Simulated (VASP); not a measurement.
# BIr (P-6m2) in VASP: settings compared

BIr is run at these levels: PBEsol+D3(BJ), PBEsol; tasks: single point, relaxation of shape and atoms at fixed volume.

All numbers are computed with VASP 6.6.1; they aren't measurements. Logs are shortened: lines on timing, memory, paths and dates and some standing lists are left out, and cuts for length are marked.

**1. The cell of the first run**

Symmetry: P-6m2, No. 187, hexagonal system. The conventional cell has a = 2.565 Å, b = 2.565 Å, c = 2.472 Å, α = 90.00°, β = 90.00°, γ = 120.00°. Within 2.6 Å of B (site symmetry -6m2) lie 6 Ir at 1.93 Å and 8 B at 2.47 to 2.56 Å. Ir (site symmetry -6m2) has 6 B at 1.93 Å and 8 Ir at 2.47 to 2.56 Å within 2.6 Å.

**2. Single point, PBEsol+D3(BJ), collinear spin, antiferromagnetic start**

Input file INCAR:

```
SYSTEM = BIr
PREC = Accurate
ENCUT = 520
EDIFF = 1E-7
ISMEAR = -1
SIGMA = 0.05
LREAL = .False.
LASPH = .True.
NELM = 150
ALGO = Normal
ISIF = 2
LWAVE = .False.
LCHARG = .False.
ISPIN = 2
MAGMOM = 2 -2
LORBIT = 11
LMAXMIX = 4
GGA = PS
IVDW = 12
NBANDS = 17
```

Input file KPOINTS:

```
Automatic mesh
0
Gamma
  14 14 13
  0 0 0
```

Input file POSCAR:

```
BIr
1.0
    2.5645034593      0.0000000000      0.0000000000
   -1.2822517296      2.2209251439      0.0000000000
    0.0000000000      0.0000000000      2.4722799902
B Ir
1 1
Direct
    0.0000000000      0.0000000000      0.5000000000
    0.6666666667      0.3333333333      0.0000000000
```

Potentials or basis: VASP PAW PBE potentials, release 64 (B, Ir).

Command:

```console
$ cat potpaw_PBE.64/B/POTCAR potpaw_PBE.64/Ir/POTCAR > POTCAR
$ mpirun -np 1 vasp_std > vasp.out
```

OUTCAR:

```text
SYSTEM = BIr
   PREC = Accurate
   ENCUT = 520
   EDIFF = 1E-7
   ISMEAR = -1
   LREAL = .False.
   LASPH = .True.
   NELM = 150
   ISIF = 2
   ISPIN = 2
   LORBIT = 11
   GGA = PS
   IVDW = 12
 IVDW          = 12

 ion  position               nearest neighbor table
   1  0.000  0.000  0.500-   2 1.93   2 1.93   2 1.93   2 1.93   2 1.93   2 1.93
   2  0.667  0.333  0.000-   1 1.93   1 1.93   1 1.93   1 1.93   1 1.93   1 1.93

  LATTYP: Found a hexagonal cell.
 ALAT       =     2.5645034593
 C/A-ratio  =     0.9640384696

  Lattice vectors:

 A1 = (   2.5645034593,   0.0000000000,   0.0000000000)
 A2 = (  -1.2822517296,   2.2209251439,   0.0000000000)
 A3 = (   0.0000000000,   0.0000000000,   2.4722799902)

Analysis of symmetry for initial positions (statically):
=====================================================================
 Subroutine PRICEL returns:
 Original cell was already a primitive cell.

 Routine SETGRP: Setting up the symmetry group for a
 hexagonal supercell.

 Subroutine GETGRP returns: Found 12 space group operations
 (whereof 12 operations were pure point group operations)
 out of a pool of 24 trial point group operations.

The static configuration has the point symmetry D_3h.

Analysis of symmetry for dynamics (positions and initial velocities):
=====================================================================
 Subroutine PRICEL returns:
 Original cell was already a primitive cell.

 Routine SETGRP: Setting up the symmetry group for a
 hexagonal supercell.

 Subroutine GETGRP returns: Found 12 space group operations
 (whereof 12 operations were pure point group operations)
 out of a pool of 24 trial point group operations.

The dynamic configuration has the point symmetry D_3h.

Analysis of structural, dynamic, and magnetic symmetry:
=====================================================================
 Subroutine PRICEL returns:
 Original cell was already a primitive cell.

 Routine SETGRP: Setting up the symmetry group for a
 hexagonal supercell.

 Subroutine GETGRP returns: Found 12 space group operations
 (whereof 12 operations were pure point group operations)
 out of a pool of 24 trial point group operations.

The overall configuration has the point symmetry D_3h.

 Subroutine INISYM returns: Found 12 space group operations
 (whereof 12 operations are pure point group operations),
 and found     1 'primitive' translations

----------------------------------------------------------------------------------------

                                     Primitive cell

  volume of cell :      14.0810

  direct lattice vectors                    reciprocal lattice vectors
     2.564503459  0.000000000  0.000000000     0.389939033  0.225131406  0.000000000
    -1.282251730  2.220925144  0.000000000     0.000000000  0.450262812  0.000000000
     0.000000000  0.000000000  2.472279990     0.000000000  0.000000000  0.404484930

  length of vectors
     2.564503459  2.564503459  2.472279990     0.450262812  0.450262812  0.404484930

  position of ions in fractional coordinates (direct lattice)
     0.000000000  0.000000000  0.500000000
     0.666666667  0.333333333  0.000000000

  ion indices of the primitive-cell ions
   primitive index   ion index
                 1           1
                 2           2

----------------------------------------------------------------------------------------

 KPOINTS: Automatic mesh

Automatic generation of k-mesh.
 Grid dimensions read from file:
 generate k-points for:   14   14   13

 Generating k-lattice:

  Cartesian coordinates                     Fractional coordinates (reciprocal lattice)
     0.027852788  0.016080815  0.000000000     0.071428571  0.000000000  0.000000000
     0.000000000  0.032161629  0.000000000     0.000000000  0.071428571  0.000000000
     0.000000000  0.000000000  0.031114225     0.000000000  0.000000000  0.076923077

  Length of vectors
     0.032161629  0.032161629  0.031114225

  Shift w.r.t. Gamma in fractional coordinates (k-lattice)
     0.000000000  0.000000000  0.000000000

 Subroutine IBZKPT returns following result:
 ===========================================

 Found    168 irreducible k-points:

 Following reciprocal coordinates:
            Coordinates               Weight
  0.000000  0.000000  0.000000      1.000000
  0.071429  0.000000  0.000000      6.000000
  0.142857  0.000000  0.000000      6.000000
  0.214286 -0.000000  0.000000      6.000000
  0.285714  0.000000  0.000000      6.000000
  0.357143  0.000000  0.000000      6.000000
[... 16 lines left out ...]
  0.285714  0.285714  0.000000      6.000000
  0.357143  0.285714  0.000000      6.000000
 [... further k-points ...]
   k-points           NKPTS =    168   k-points in BZ     NKDIM =    168   number of bands    NBANDS=     17
   number of dos      NEDOS =    301   number of ions     NIONS =      2
   total plane-waves  NPLWV =   7200
   dimension x,y,z NGX =    20 NGY =   20 NGZ =   18
   dimension x,y,z NGXF=    40 NGYF=   40 NGZF=   36
   ions per type =               1   1
   NGX,Y,Z   is equivalent  to a cutoff of  12.97, 12.97, 12.10 a.u.
   NGXF,Y,Z  is equivalent  to a cutoff of  25.93, 25.93, 24.21 a.u.
 SYSTEM =  BIr
   PREC   = accura    normal or accurate (medium, high low for compatibility)
   ISTART =      0    job   : 0-new  1-cont  2-samecut
   ICHARG =      2    charge: 1-file 2-atom 10-const
   ISPIN  =      2    spin polarized calculation?
   LNONCOLLINEAR =      F non collinear calculations
   LSORBIT =      F    spin-orbit coupling
   LASPH  =      T    aspherical Exc in radial PAW
   ENCUT  =  520.0 eV  38.22 Ry    6.18 a.u.   4.77  4.77  4.60*2*pi/ulx,y,z
   NELM   =    150;   NELMIN=  2; NELMDL= -5     # of ELM steps
   EDIFF  = 0.1E-06   stopping-criterion for ELM
   LREAL  =      F    real-space projection
   EDIFFG = 0.1E-05   stopping-criterion for IOM
   NSW    =      0    number of steps for IOM
   IBRION =     -1    ionic relax: 0-MD 1-quasi-New 2-CG
   NFREE  =      0    steps in history (QN), initial steepest desc. (CG)
   ISIF   =      2    stress and relaxation
   ISYM   =      2    0-nonsym 1-usesym 2-fastsym
   POTIM  = 0.5000    time-step for ionic-motion
   TEBEG  =    0.0;   TEEND  =   0.0 temperature during run
   PSTRESS=    0.0 pullay stress
   NELECT =      12.0000    total number of electrons
   NUPDOWN=      -1.0000    fix difference up-down
   EMIN   =  10.00;   EMAX   =-10.00  energy-range for DOS
   EFERMI =   0.00;   METHOD = LEGACY
   ISMEAR =    -1;   SIGMA  =   0.05  broadening in eV -4-tet -1-fermi 0-gaus
   EFERMI_NEDOS =   21; number of points for ismear=-14 and -15
   IALGO  =     38    algorithm
   IMIX   =      4    mixing-type and parameters
     AMIX     =   0.40;   BMIX     =  1.00
     AMIX_MAG =   1.60;   BMIX_MAG =  1.00
  volume/ion in A,a.u.               =       7.04        47.51
  Fermi-wavevector in a.u.,A,eV,Ry     =   1.552114  2.933070 32.777224  2.409058
  Thomas-Fermi vector in A             =   2.656536
   LORBIT       =     11    0 simple, 1 ext, 2 COOP (PROOUT), +10 PAW based schemes
   GGA     = PS    functional components
   LHFCALC =     F    Hartree Fock is set to
   AEXX    =    0.0000 exact exchange contribution
   IVDW    =    12    specifies the selected vdW correction
   LEPSILON=     F    determine dielectric tensor
   LRPA    =     F    only Hartree local field effects (RPA)
 spin polarized calculation
  energy-cutoff  :      520.00
  volume of cell :       14.08
 maximum number of plane-waves:       405
 NGX is ok and might be reduce to    20
   NGX =  9   NGY =  9   NGZ =  9

 number of electron      12.0000000 magnetization       0.0000598

 number of electron      12.0000000 magnetization      -0.0000036

 Free energy of the ion-electron system (eV)
  ---------------------------------------------------
  ext. energy  EPLUGINS =         0.00000000
  ---------------------------------------------------
  free energy    TOTEN  =       -11.92718213 eV

  energy without entropy =      -11.92183967  energy(sigma->0) =      -11.92451090

 E-fermi :  17.7761     XC(G=0): -15.6634

 val. band max:       17.7537692893   @ k =   0.4286   0.1429   0.2308
 cond. band min:      17.7867363077   @ k =   0.0000   0.0000   0.0000
 fundamental gap:      0.0329670184
 Fermi energy:        17.7760877345

 spin component 1

 k-point     1 :       0.0000    0.0000    0.0000
  band No.  band energies     occupation
      1      -1.3946      1.00000
      2       5.7055      1.00000
      3       8.4958      1.00000
      4       8.4958      1.00000
      5      15.2826      1.00000
      6      15.2826      1.00000
[... 9 lines left out ...]
     16      43.7315      0.00000
     17      47.3928      0.00000

 k-point     2 :       0.0714    0.0000    0.0000
  band No.  band energies     occupation
      1      -1.1989      1.00000
      2       5.7997      1.00000
      3       8.3065      1.00000
      4       8.7070      1.00000
      5      14.3074      1.00000
      6      15.2243      1.00000
[... 9 lines left out ...]
     16      46.3499      0.00000
     17      47.5543      0.00000

 k-point     3 :       0.1429    0.0000    0.0000
  band No.  band energies     occupation
      1      -0.6458      1.00000
      2       6.0215      1.00000
      3       7.8892      1.00000
      4       9.3273      1.00000
      5      12.8142      1.00000
      6      15.0640      1.00000
[... 392 lines left out ...]
 k-point    23 :       0.2857    0.2857    0.0000
  band No.  band energies     occupation
      1       4.1903      1.00000
      2       5.6487      1.00000
      3       7.7858      1.00000
      4       9.3517      1.00000
      5      12.4220      1.00000
      6      14.4893      1.00000
[... 9 lines left out ...]
     16      44.7803      0.00000
     17      47.1622      0.00000

 k-point    24 :       0.3571    0.2857    0.0000
  band No.  band energies     occupation
      1       4.5621      1.00000
      2       5.6584      1.00000
      3       7.6437      1.00000
      4       9.3590      1.00000
      5      12.2044      1.00000
      6      15.0339      1.00000
[... 9 lines left out ...]
     16      44.7598      0.00000
     17      46.9517      0.00000

 [... further k-points ...]

 spin component 2

 k-point     1 :       0.0000    0.0000    0.0000
  band No.  band energies     occupation
      1      -1.3946      1.00000
      2       5.7055      1.00000
      3       8.4958      1.00000
      4       8.4958      1.00000
      5      15.2826      1.00000
      6      15.2826      1.00000
[... 9 lines left out ...]
     16      43.7315      0.00000
     17      47.5397      0.00000

 k-point     2 :       0.0714    0.0000    0.0000
  band No.  band energies     occupation
      1      -1.1989      1.00000
      2       5.7997      1.00000
      3       8.3065      1.00000
      4       8.7070      1.00000
      5      14.3074      1.00000
      6      15.2243      1.00000
[... 9 lines left out ...]
     16      46.3499      0.00000
     17      47.4941      0.00000

 k-point     3 :       0.1429    0.0000    0.0000
  band No.  band energies     occupation
      1      -0.6458      1.00000
      2       6.0215      1.00000
      3       7.8892      1.00000
      4       9.3273      1.00000
      5      12.8142      1.00000
      6      15.0640      1.00000
[... 392 lines left out ...]
 k-point    23 :       0.2857    0.2857    0.0000
  band No.  band energies     occupation
      1       4.1902      1.00000
      2       5.6487      1.00000
      3       7.7858      1.00000
      4       9.3517      1.00000
      5      12.4220      1.00000
      6      14.4893      1.00000
[... 9 lines left out ...]
     16      44.7803      0.00000
     17      47.1646      0.00000

 k-point    24 :       0.3571    0.2857    0.0000
  band No.  band energies     occupation
      1       4.5621      1.00000
      2       5.6584      1.00000
      3       7.6437      1.00000
      4       9.3590      1.00000
      5      12.2044      1.00000
      6      15.0339      1.00000
[... 9 lines left out ...]
     16      44.7598      0.00000
     17      46.9518      0.00000

 [... further k-points ...]

------------------------ aborting loop because EDIFF is reached ----------------------------------------

 Edisp (eV)   -1.28272

 E8    (eV) :    -0.8411

  FORCE on cell =-STRESS in cart. coord.  units (eV):
  Direction    XX          YY          ZZ          XY          YZ          ZX
  --------------------------------------------------------------------------------------
  -------------------------------------------------------------------------------------
  Total      28.75856    28.75856    28.84437     0.00000    -0.00000     0.00000
  in kB    3272.22218  3272.22218  3281.98620     0.00000    -0.00000     0.00000
  external pressure =     3275.48 kB  Pullay stress =        0.00 kB

 VOLUME and BASIS-vectors are now :
 -----------------------------------------------------------------------------
  energy-cutoff  :      520.00
  volume of cell :       14.08
      direct lattice vectors                 reciprocal lattice vectors
     2.564503459  0.000000000  0.000000000     0.389939033  0.225131406  0.000000000
    -1.282251730  2.220925144  0.000000000     0.000000000  0.450262812  0.000000000
     0.000000000  0.000000000  2.472279990     0.000000000  0.000000000  0.404484930

 POSITION                                       TOTAL-FORCE (eV/Angst)
 -----------------------------------------------------------------------------------
      0.00000      0.00000      1.23614         0.000000     -0.000000      0.000000
      1.28225      0.74031      0.00000        -0.000000      0.000000      0.000000
 -----------------------------------------------------------------------------------
    total drift:                                0.000000     -0.000000      0.000000

  FREE ENERGIE OF THE ION-ELECTRON SYSTEM (eV)
  ---------------------------------------------------
  free  energy   TOTEN  =       -13.2098972911 eV

  energy  without entropy=      -13.2045548301  energy(sigma->0) =      -13.20722606

 total charge

# of ion       s       p       d       tot
------------------------------------------
    1        0.820   1.686   0.000   2.506
    2        0.968   1.552   8.193  10.713
--------------------------------------------------
tot          1.788   3.238   8.193  13.219

 magnetization (x)

# of ion       s       p       d       tot
------------------------------------------
    1        0.000   0.000   0.000   0.000
    2       -0.000  -0.000   0.000  -0.000
--------------------------------------------------
tot          0.000  -0.000   0.000   0.000
```

Run time: 72 s. Hardware: 1 thread of AMD EPYC 7R43 (Zen 3), shared host; peak memory 0.16 GiB.

What came out:

| Item | Value |
| --- | --- |
| Free energy | -13.2099 eV |
| Pressure | 327.5 GPa |
| Band gap on the k mesh | zero (filled and empty bands overlap) |
| Net moment | 0.00 μB per cell |
| Dispersion energy per atom | -0.641 eV |

Caveat: the PAW data sets were made with another functional, which shifts forces and pressure a little; spin-orbit coupling is left out, which moves the levels of the heavy elements; pairwise dispersion overbinds metals, which lowers pressure and volume.

**3. Relaxation of shape and atoms at fixed volume, PBEsol**

This run uses another cell than the first one, of 10.83 Å³/atom, 1.538 times its volume.

Input file INCAR:

```
ALGO = Normal
EDIFF = 1E-7
EDIFFG = -0.01
ENCUT = 600
GGA = PS
IBRION = 2
ISIF = 4
ISMEAR = -1
LASPH = T
LCHARG = F
LREAL = F
LWAVE = F
NELM = 80
NSW = 50
PREC = Accurate
SIGMA = 0.05
```

Input file KPOINTS:

```
k-points
0
Gamma
  14 14 13
```

Input file POSCAR:

```
BIr
1.0
    3.0421080792      0.0000000000      0.0000000000
   -1.5210540396      2.6345428776      0.0000000000
    0.0000000000      0.0000000000      2.7029723100
B Ir
1 1
Direct
    0.0000000000      0.0000000000      0.5000000000
    0.6666666667      0.3333333333      0.0000000000
```

Potentials or basis: VASP PAW PBE potentials, release 64 (B, Ir).

Command:

```console
$ cat potpaw_PBE.64/B/POTCAR potpaw_PBE.64/Ir/POTCAR > POTCAR
$ mpirun -np 1 vasp_std > vasp.out
```

Run time: 51 s. Hardware: 1 thread of AMD EPYC 7R43 (Zen 3), shared host; peak memory 0.15 GiB.

The run converged. Its results:

```
Free energy               : -17.2815 eV
Energy gained by relaxing : 0.0 meV/atom
Ionic steps               : 3
Pressure after relaxing   : -4.3 GPa
Band gap on the k mesh    : zero (band 6 reaches 9.31 eV, above the bottom of band 7 at 8.06 eV)
```

Final structure:
```
CELL_PARAMETERS angstrom
3.04110 0.00000 0.00000
-1.52055 2.63367 0.00000
0.00000 0.00000 2.70476
ATOMIC_POSITIONS crystal
B 0.00000 0.00000 0.50000
Ir 0.66667 0.33333 0.00000
```

Levels at points of the mesh, in eV from the Fermi level:
| k point | band 3 | band 4 | band 5 | band 6 | band 7 | band 8 | band 9 | band 10 |
| --- | --- | --- | --- | --- | --- | --- | --- | --- |
| (0.00, 0.00, 0.00) | -5.05 | -5.05 | -1.07 | -1.07 | 2.72 | 5.72 | 5.72 | 8.25 |
| (0.50, 0.00, 0.00) | -5.43 | -3.81 | -1.59 | -1.47 | 0.35 | 1.04 | 7.18 | 11.53 |

Caveat: the PAW data sets were made with another functional, which shifts forces and pressure a little; spin-orbit coupling is left out, which moves the levels of the heavy elements.
